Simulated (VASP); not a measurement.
# SmCu (Pm-3m) in VASP: further runs

One crystal, SmCu, is run at these levels: PBE; tasks: single point.

Everything below comes from runs of VASP 6.6.1. Logs are shortened: lines on timing, memory, paths and dates and some standing lists are left out, and cuts for length are marked.

## Step 1: The structure

Symmetry: Pm-3m, No. 221, cubic system. The conventional cell has a = 3.522 Å, b = 3.522 Å, c = 3.522 Å, α = 90.00°, β = 90.00°, γ = 90.00°. Sm (site symmetry m-3m) has 8 Cu at 3.05 Å as nearest neighbours. Cu (site symmetry m-3m) has 8 Sm at 3.05 Å as nearest neighbours.

The cell comes from a database or a generator and needn't be the stable form of this composition.

## Step 2: Single point, PBE, collinear spin, ferromagnetic start

File INCAR:

```
SYSTEM = SmCu
ADDGRID = .False. ; ALGO = Normal
EDIFF = 1E-6 ; ENCUT = 340
GGA = PE ; ISIF = 2
ISMEAR = 1 ; ISPIN = 2
LASPH = .True. ; LCHARG = .False.
LMAXMIX = 6 ; LORBIT = 11
LREAL = .False. ; LWAVE = .False.
MAGMOM = 5 0.6 ; NBANDS = 25
NELM = 100 ; PREC = Accurate
SIGMA = 0.15
```

File KPOINTS:

```
k-points
0
Gamma
  6 6 6
  0 0 0
```

File POSCAR:

```
SmCu
1.0
    3.5215754400      0.0000000000      0.0000000000
    0.0000000000      3.5215754400      0.0000000000
    0.0000000000      0.0000000000      3.5215754400
Sm Cu
1 1
Direct
    0.5000000000      0.5000000000      0.5000000000
    0.0000000000      0.0000000000      0.0000000000
```

Potentials or basis: VASP PAW PBE potentials, release 64 (Sm_3, Cu_pv), 4f in core.

The run is started by

```bash
cat potpaw_PBE.64/Sm_3/POTCAR potpaw_PBE.64/Cu_pv/POTCAR > POTCAR
mpirun -np 1 vasp_std > vasp.out
```

OUTCAR:

```text
SYSTEM = SmCu
   EDIFF = 1E-6
   ENCUT = 340
   GGA = PE
   ISIF = 2
   ISMEAR = 1
   ISPIN = 2
   LASPH = .True.
   LORBIT = 11
   LREAL = .False.
   NELM = 100
   PREC = Accurate

 Found     20 irreducible k-points:

 Following reciprocal coordinates:
            Coordinates               Weight
  0.000000  0.000000  0.000000      1.000000
  0.166667  0.000000  0.000000      6.000000
  0.333333  0.000000  0.000000      6.000000
  0.500000  0.000000  0.000000      3.000000
  0.166667  0.166667  0.000000     12.000000
  0.333333  0.166667  0.000000     24.000000
   k-points           NKPTS =     20   k-points in BZ     NKDIM =     20   number of bands    NBANDS=     25
   number of dos      NEDOS =    301   number of ions     NIONS =      2
   total plane-waves  NPLWV =  13824
   dimension x,y,z NGX =    24 NGY =   24 NGZ =   24
   dimension x,y,z NGXF=    48 NGYF=   48 NGZF=   48
   ions per type =               1   1
   NGX,Y,Z   is equivalent  to a cutoff of  11.33, 11.33, 11.33 a.u.
   NGXF,Y,Z  is equivalent  to a cutoff of  22.66, 22.66, 22.66 a.u.
 SYSTEM =  SmCu
   PREC   = accura    normal or accurate (medium, high low for compatibility)
   ISTART =      0    job   : 0-new  1-cont  2-samecut
   ICHARG =      2    charge: 1-file 2-atom 10-const
   ISPIN  =      2    spin polarized calculation?
   LNONCOLLINEAR =      F non collinear calculations
   LSORBIT =      F    spin-orbit coupling
   LASPH  =      T    aspherical Exc in radial PAW
   ENCUT  =  340.0 eV  24.99 Ry    5.00 a.u.   5.29  5.29  5.29*2*pi/ulx,y,z
   NELM   =    100;   NELMIN=  2; NELMDL= -5     # of ELM steps
   EDIFF  = 0.1E-05   stopping-criterion for ELM
   LREAL  =      F    real-space projection
   EDIFFG = 0.1E-04   stopping-criterion for IOM
   NSW    =      0    number of steps for IOM
   IBRION =     -1    ionic relax: 0-MD 1-quasi-New 2-CG
   NFREE  =      0    steps in history (QN), initial steepest desc. (CG)
   ISIF   =      2    stress and relaxation
   ISYM   =      2    0-nonsym 1-usesym 2-fastsym
   POTIM  = 0.5000    time-step for ionic-motion
   TEBEG  =    0.0;   TEEND  =   0.0 temperature during run
   PSTRESS=    0.0 pullay stress
   NELECT =      28.0000    total number of electrons
   NUPDOWN=      -1.0000    fix difference up-down
   EMIN   =  10.00;   EMAX   =-10.00  energy-range for DOS
   EFERMI =   0.00;   METHOD = LEGACY
   ISMEAR =     1;   SIGMA  =   0.15  broadening in eV -4-tet -1-fermi 0-gaus
   EFERMI_NEDOS =   21; number of points for ismear=-14 and -15
   IALGO  =     38    algorithm
   IMIX   =      4    mixing-type and parameters
     AMIX     =   0.40;   BMIX     =  1.00
     AMIX_MAG =   1.60;   BMIX_MAG =  1.00
  volume/ion in A,a.u.               =      21.84       147.36
  Fermi-wavevector in a.u.,A,eV,Ry     =   1.411640  2.667612 27.112690  1.992726
  Thomas-Fermi vector in A             =   2.533470
   LORBIT       =     11    0 simple, 1 ext, 2 COOP (PROOUT), +10 PAW based schemes
   GGA     = PE    functional components
   LHFCALC =     F    Hartree Fock is set to
   AEXX    =    0.0000 exact exchange contribution
   IVDW    =     0    specifies the selected vdW correction
   LEPSILON=     F    determine dielectric tensor
   LRPA    =     F    only Hartree local field effects (RPA)
 spin polarized calculation
 Methfessel and Paxton  Order N= 1 SIGMA  =   0.15
  energy-cutoff  :      340.00
  volume of cell :       43.67
 maximum number of plane-waves:       635
 NGX is ok and might be reduce to    24
   NGX = 11   NGY = 11   NGZ = 11

 number of electron      28.0000121 magnetization       0.0003565

 number of electron      28.0000121 magnetization      -0.0000934

 Free energy of the ion-electron system (eV)
  ---------------------------------------------------
  ext. energy  EPLUGINS =         0.00000000
  ---------------------------------------------------
  free energy    TOTEN  =        -8.65923482 eV

  energy without entropy =       -8.65811004  energy(sigma->0) =       -8.65885989

 E-fermi :   4.3686     XC(G=0): -10.8923

 val. band max:        4.3597378212   @ k =   0.5000   0.5000   0.1667
 cond. band min:       4.4121033342   @ k =   0.5000   0.0000   0.0000
 fundamental gap:      0.0523655130
 Fermi energy:         4.3685763592

 spin component 1

 k-point     1 :       0.0000    0.0000    0.0000
  band No.  band energies     occupation
      1     -65.7865      1.00000
      2     -65.7865      1.00000
      3     -65.7865      1.00000
      4     -36.8018      1.00000
      5     -15.9486      1.00000
      6     -15.9486      1.00000
[... 17 lines left out ...]
     24      17.9662      0.00000
     25      18.8973      0.00000
[... 117 lines left out ...]
      3     -65.7884      1.00000
      4     -36.7561      1.00000
      5     -16.4353      1.00000
      6     -16.0698      1.00000
[... 17 lines left out ...]
     24      18.5506      0.00000
     25      19.1309      0.00000

 [... further k-points ...]

 spin component 2

 k-point     1 :       0.0000    0.0000    0.0000
  band No.  band energies     occupation
      1     -65.7864      1.00000
      2     -65.7864      1.00000
      3     -65.7864      1.00000
      4     -36.8019      1.00000
      5     -15.9487      1.00000
      6     -15.9487      1.00000
[... 17 lines left out ...]
     24      17.9660      0.00000
     25      18.8972      0.00000
[... 117 lines left out ...]
      3     -65.7883      1.00000
      4     -36.7561      1.00000
      5     -16.4354      1.00000
      6     -16.0699      1.00000
[... 17 lines left out ...]
     24      18.5506      0.00000
     25      19.1309      0.00000

 [... further k-points ...]
[... 5 lines left out ...]
  --------------------------------------------------------------------------------------
  -------------------------------------------------------------------------------------
  Total       -2.4358628     -2.4358628     -2.4358628     -0.0000000      0.0000000      0.0000000
  in kB      -89.3619061    -89.3619061    -89.3619061     -0.0000000      0.0000000      0.0000000
  external PRESSURE =     -89.3619061 kB  Pullay stress =       0.0000000 kB

 VOLUME and BASIS-vectors are now :
 -----------------------------------------------------------------------------
  energy-cutoff  :      340.00
  volume of cell :       43.67
      direct lattice vectors                 reciprocal lattice vectors
     3.521575440  0.000000000  0.000000000     0.283963816  0.000000000  0.000000000
     0.000000000  3.521575440  0.000000000     0.000000000  0.283963816  0.000000000
     0.000000000  0.000000000  3.521575440     0.000000000  0.000000000  0.283963816

 POSITION                                       TOTAL-FORCE (eV/Angst)
 -----------------------------------------------------------------------------------
      1.76079      1.76079      1.76079         0.000000      0.000000      0.000000
      0.00000      0.00000      0.00000         0.000000      0.000000      0.000000
 -----------------------------------------------------------------------------------
    total drift:                                0.000000      0.000000     -0.000000

  FREE ENERGIE OF THE ION-ELECTRON SYSTEM (eV)
  ---------------------------------------------------
  free  energy   TOTEN  =        -8.6592348218 eV

  energy  without entropy=       -8.6581100392  energy(sigma->0) =       -8.65885989

 total charge

# of ion       s       p       d       tot
------------------------------------------
    1        2.212   5.920   0.925   9.058
    2        0.369   6.144   8.854  15.368
--------------------------------------------------
tot          2.581  12.065   9.779  24.426

 magnetization (x)

# of ion       s       p       d       tot
------------------------------------------
    1       -0.000  -0.000  -0.000  -0.000
    2        0.000  -0.000   0.000   0.000
--------------------------------------------------
tot          0.000  -0.000  -0.000  -0.000
```

Wall time 32 s (1 thread of AMD EPYC 7R43 (Zen 3), shared host); peak memory 0.11 GiB.

The run converged, but a check on its numbers failed (symmetry, net force, bounds or a known fault of this set-up), so they aren't taken as properties of the crystal.

Caveat: the cutoff lies under the usual one of these potentials, so the numbers hold a large basis-set error; the magnetic or orbital state may not be the lowest; spin-orbit coupling is left out, which moves the levels of the heavy elements; the 4f electrons are frozen in the core as for a trivalent ion, so they carry no moment and show no levels.

[end of part 1 of 3]
